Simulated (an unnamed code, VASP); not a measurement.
# Nb3Sn (Pm-3n): VASP beside the unnamed code

Aim: how closely do two programs agree when they are given the same cell, functional and k mesh? The cell is taken from a series of runs on this material, whose earlier steps may have relaxed, scaled, displaced or heated it; both programs get it as it stands.

Program: the unnamed code. Level of theory: plane waves, with VASP 6.6.1 beside it; PBE. Results are calculated unless marked as measured.

## (1) Set-up

It takes space group Pm-3n (No. 223, cubic). The conventional cell has a = 5.325 Å, b = 5.325 Å, c = 5.325 Å, α = 90.00°, β = 90.00°, γ = 90.00°. Nearest to Nb lie 2 Nb at 2.66 Å and 4 Sn at 2.98 Å. Sn has 12 Nb at 2.98 Å nearest. Farther neighbours are not listed.

Coordinates:

```cif
data_structure
_symmetry_space_group_name_H-M 'Pm-3n'
_symmetry_Int_Tables_number 223
_cell_length_a 5.3246
_cell_length_b 5.3246
_cell_length_c 5.3246
_cell_angle_alpha 90.000
_cell_angle_beta 90.000
_cell_angle_gamma 90.000
_cell_volume 150.96
loop_
_atom_site_label
_atom_site_type_symbol
_atom_site_symmetry_multiplicity
_atom_site_Wyckoff_symbol
_atom_site_fract_x
_atom_site_fract_y
_atom_site_fract_z
_atom_site_occupancy
Nb1 Nb 6 c 0.25000 0.00000 0.50000 1
Sn1 Sn 2 a 0.00000 0.00000 0.00000 1
```

## (2) the unnamed code: relaxation of cell and atoms, PBE

The unnamed code runs on its default PAW (the set named soft_2) files.

The relaxed volume is the usual yardstick between codes: in a stiff, nearly cubic crystal its relative difference is about their pressure difference at one cell divided by the bulk modulus.

Contents of input.yaml:

```yaml
crystal:
  lattice:
    - [5.3245645, 0.0, 0.0]
    - [0.0, 5.3245645, 0.0]
    - [0.0, 0.0, 5.3245645]
  atoms:
    - { symbol: Nb, position: [0.25, 0.0, 0.5] }
    - { symbol: Nb, position: [0.75, 0.0, 0.5] }
    - { symbol: Nb, position: [0.0, 0.5, 0.25] }
    - { symbol: Nb, position: [0.0, 0.5, 0.75] }
    - { symbol: Nb, position: [0.5, 0.75, 0.0] }
    - { symbol: Nb, position: [0.5, 0.25, 0.0] }
    - { symbol: Sn, position: [0.0, 0.0, 0.0] }
    - { symbol: Sn, position: [0.5, 0.5, 0.5] }
basis:
  ecutwfc: 420
  xc_grid: 2
hamiltonian:
  xc: pbe
kpoints:
  mp_grid: { grid: [7, 7, 7] }
scf:
  occupations: { method: fermi_dirac, width: 0.05 }
  max_iter: 150
output:
  forces: true
  stress: true
relax:
  f_tol: 0.01
  max_steps: 60
  cell: {}
checkpoint:
  write: "../pbe.run"
  compress: false
  write_wavefunctions: false
  write_every: 100000
```

The run is started by

```bash
$ dft run input.yaml --threads 1 --pin off --max-ram 2355MiB --backend cpu --events-out ev --progress --plain --runs-dir out
```

Numbers of over 12 decimals in the logs are rounded to 6 here.

The log of the run:

```text
Engine: dft, x86_64-unknown-linux-gnu
Pseudopotentials: kind: paw
Pseudopotential: Nb, paw, valence charge 13, recommended cutoff 420 eV (normal), Nb.paw
Pseudopotential: Sn, paw, valence charge 14, recommended cutoff 420 eV (normal), Sn.paw
Functional definition: PBE
  parameter kappa = 0.804
  parameter beta = 0.066725
  exchange = pbe_x(kappa = kappa, mu = beta*pi^2/3)
  correlation = pbe_c(beta = beta)
Crystal: 8 atoms, lattice volume = 150.957 Å³
Basis set: ecut = 420 eV, 2945 PW (Γ), exchange–correlation on 72×72×72 points (8 copies of the dense FFT grid, shifted against one another)
Bands: 64, of which v1, the nominal top of the filled ones, is band 53 counted from 1 (52 counted from 0)
Symmetry: 48 space group operations
Space group: Pm-3n (ITA 223), of the structure as read, at distance tolerance 5.3e-5 Å
k-points: 20 of 343
Non-local potential: Nb, projectors of the file, l = 0: 3, l = 1: 2, l = 2: 2, l = 3: 1
Non-local potential: Sn, projectors of the file, l = 0: 2, l = 1: 2, l = 2: 2, l = 3: 2
PAW form: soft (Blöchl's): semilocal exchange-correlation on the pseudo side does not see the compensation charge
PAW one-centre angular grid: Nb, 590 points (default); XC on 64 Gauss nodes
PAW one-centre angular grid: Sn, 590 points (default); XC on 64 Gauss nodes
Initial density: superposition of atomic densities (neutral atoms: chi_scale 0, normalization atom), corrected by the library's trained network
Initial wavefunctions: pseudopotential atomic-orbital guess
Functional: x = pbe(κ = 0.804, μ = 0.219515), c = pbe(β = 0.066725)
SCF iter   1: F=—  HF=-39363.550532 eV  |F-HF|=—  |Δ(HF+E_count)|=         —  Δρ=4.84e-3  dr2=3.21e-2  ethr=1.77e-3  ⟨swp⟩=6.1  Hψ=4470  notcnv=0  defer=14
preconditioner: auto → Kerker (q_TF=auto, 2.572 Å⁻¹)  [metal: Δε(μ)=0.006 eV  Ē_g=10.818 eV  σ=0.050 eV  W_gap=0.03  n_scr=32 (ndim 8)  ℏωp=23.0 eV  f_vac=0.000  D(μ)=15.45/eV (n_scr^D=202)]
SCF iter   2: F=—  HF=-39363.544720 eV  |F-HF|=—  |Δ(HF+E_count)|=   5.81e-3  Δρ=2.62e-3  dr2=9.90e-3  ethr=3.03e-5  ⟨swp⟩=1.9  Hψ=1514  notcnv=0  defer=42
SCF iter   3: F=—  HF=-39363.541981 eV  |F-HF|=—  |Δ(HF+E_count)|=   2.74e-3  Δρ=3.47e-4  dr2=1.09e-4  ethr=9.34e-6  ⟨swp⟩=2.5  Hψ=2184  notcnv=0  defer=42
SCF iter   4: F=—  HF=-39363.541973 eV  |F-HF|=—  |Δ(HF+E_count)|=   8.01e-6  Δρ=7.76e-5  dr2=8.42e-6  ethr=1.02e-7  ⟨swp⟩=2.5  Hψ=2123  notcnv=0  defer=42
SCF iter   5: F=—  HF=-39363.542215 eV  |F-HF|=—  |Δ(HF+E_count)|=   2.42e-4  Δρ=2.20e-5  dr2=6.59e-7  ethr=7.94e-9  ⟨swp⟩=2.0  Hψ=1655  notcnv=0  defer=42
SCF iter   6: F=-39363.542215 eV  HF=-39363.542215 eV  |F-HF|=1.15e-8  |Δ(HF+E_count)|=   2.98e-8  Δρ=4.50e-6  dr2=3.13e-8  ethr=9.43e-11  ⟨swp⟩=4.8  Hψ=3994  notcnv=0
SCF 1 converged in 6 iterations: F = -39363.542215 eV  dr2 = 3.13e-8
  greatest PAW one-centre occupation: 0.998 electrons in one spin orbital (limit 2), on the Nb atom at site 5 (counted from 0), in its partial waves of l = 0
relax step   1: F+E_penalty+E_count = -39363.54221451 eV  Δ(F+E_penalty+E_count) = +0.000e0 eV  max|allowed force component| = 1.297e-17 eV/Å  Δτ_max = 0.0000 Å  P = -0.426 GPa  Ω = 150.957 Å³  (6 SCF iters, dr2 threshold 1.00e-7 eV, accepted)
[...]
relax step   2: F+E_penalty+E_count = -39363.53850975 eV  Δ(F+E_penalty+E_count) = +3.705e-3 eV  max|allowed force component| = 1.817e-17 eV/Å  Δτ_max = 0.0000 Å  P = +1.286 GPa  Ω = 149.379 Å³  energy of the carried Pulay correction = +4.562e-4 eV  (6 SCF iters, dr2 threshold 4.53e-7 eV, rejected (line search))
[...]
relax step   3: F+E_penalty+E_count = -39363.54286112 eV  Δ(F+E_penalty+E_count) = -6.466e-4 eV  max|allowed force component| = 4.748e-17 eV/Å  Δτ_max = 0.0000 Å  P = -0.005 GPa  Ω = 150.561 Å³  energy of the carried Pulay correction = +1.139e-4 eV  (7 SCF iters, accepted)
[...]
relax step   4: F+E_penalty+E_count = -39363.54273001 eV  Δ(F+E_penalty+E_count) = +1.311e-4 eV  max|allowed force component| = 3.513e-17 eV/Å  Δτ_max = 0.0000 Å  P = -0.005 GPa  Ω = 150.561 Å³  stress off target by 5.24e-3 GPa  SCF on the basis re-selected at this cell (its energy is not comparable with the rows above)  (7 SCF iters)
basis re-selected at this cell: Δ(F+E_penalty+E_count) = +1.311e-4 eV, ΔP = +0.000 GPa vs the last step (what re-selecting the basis moved, of the pressure what is left beyond the Pulay correction that the steps carried, after the strain that the cell walked since its last selection, with what the two solves' SCF thresholds leave and, on support functions, any second-order correction that the steps lacked; it is no m [...]
SCF converged after 7 iterations
Free energy (F): -39363.542730 eV
Harris-Foulkes:  -39363.542730 eV  (|F-HF|=1.46e-11)
Internal energy: -39363.423522 eV  (E = F + TS)
E sigma→0 (E₀):  -39363.483126 eV
Entropy (-TS):   -0.119208 eV (-14.901 meV/atom)
Fermi energy:    16.860773 eV
--- Per-component energies (eV) ---
  E_band       = -478.138562
  E_kinetic    = 2744.397284
  E_local      = -5488.433373  (includes V_loc(G=0)·N_el)
  E_nonlocal   = 657.230206
  E_hartree    = 2223.920950
  E_xc         = -1817.854109
  E_vxc        = -1470.313147  (∫ρ·V_xc dr)
  E_paw        = -26721.557525  (= ΣΔE_a)
  E_vpaw       = -1368.861483  (= ΣTr[D̂ρ^β])
  E_aug_tail   = 0.000052  (compensation charges beyond the density's cutoff)
  E_ewald      = -10961.127007
  E_smearing   = -0.119208  (= −TS)
  E_closure    = 0.000000  (closes the sum)
  Σ components = -39363.542730   (vs F -39363.542730, Δ=0.00e0)
--- Forces (eV/Å), atoms counted from 1 ---
  atom   1  Nb     0.00000000     0.00000000     0.00000000
  atom   2  Nb    -0.00000000    -0.00000000    -0.00000000
  atom   3  Nb    -0.00000000     0.00000000    -0.00000000
  atom   4  Nb    -0.00000000    -0.00000000     0.00000000
  atom   5  Nb     0.00000000     0.00000000     0.00000000
  atom   6  Nb    -0.00000000     0.00000000    -0.00000000
  atom   7  Sn     0.00000000     0.00000000    -0.00000000
  atom   8  Sn     0.00000000    -0.00000000     0.00000000
  max |Σ_I F_I| component: 3.35e-17 eV/Å
--- Stress (GPa, compression-positive) ---
       -0.005241       0.000000      -0.000000
        0.000000      -0.005241       0.000000
       -0.000000       0.000000      -0.005241
  P = ⅓ Tr σ = -0.0052 GPa (-0.052 kbar)
--- Relaxed structure (3 steps of the walk, 2 accepted, 1 SCFs on fresh bases) ---
  F+E_penalty+E_count = -39363.54273001 eV   max|allowed force component| = 3.513e-17 eV/Å   (the final SCF, on the basis selected at the relaxed cell)
  cell:  # Å, volume = 150.5614 Å³
    - [5.319914, 0, 0.0]
    - [0, 5.319914, 0.0]
    - [0, 0.0, 5.319914]
  atoms:
    - { symbol: Nb, position: [0.25, 0, 0.5] }
    - { symbol: Nb, position: [0.750000, 0, 0.5] }
    - { symbol: Nb, position: [0, 0.5, 0.25] }
    - { symbol: Nb, position: [0, 0.5, 0.750000] }
    - { symbol: Nb, position: [0.5, 0.750000, 0] }
    - { symbol: Nb, position: [0.5, 0.25, 0] }
    - { symbol: Sn, position: [0, 0, 0] }
    - { symbol: Sn, position: [0.5, 0.5, 0.5] }
```

Run time: 23 s. Hardware: 1 thread of Intel Xeon Platinum 8488C (Sapphire Rapids), shared host; peak memory 0.55 GiB.

Reading the cycles: dr2 is the Hartree energy of the density residual (eV), the measure of convergence; HF is the Harris–Foulkes estimate of the energy, which meets the free energy F at convergence.

(Part 1 of 2 ends here.)

[Lines on the potential files, build, host, timing and source positions are cut from VASP's logs without a mark.]

[Logs are printed without paths, hosts, clocks, repeated set-up lines and the standing remarks that a program may print on its own settings, such as how far it seeks lower states.]

[Hosts, paths, dates, database ids (printed as entryN), source tags and the programs' standing remarks are cut or masked in the printed files.]

[VASP runs that did not converge can be left out without a line of their own.]
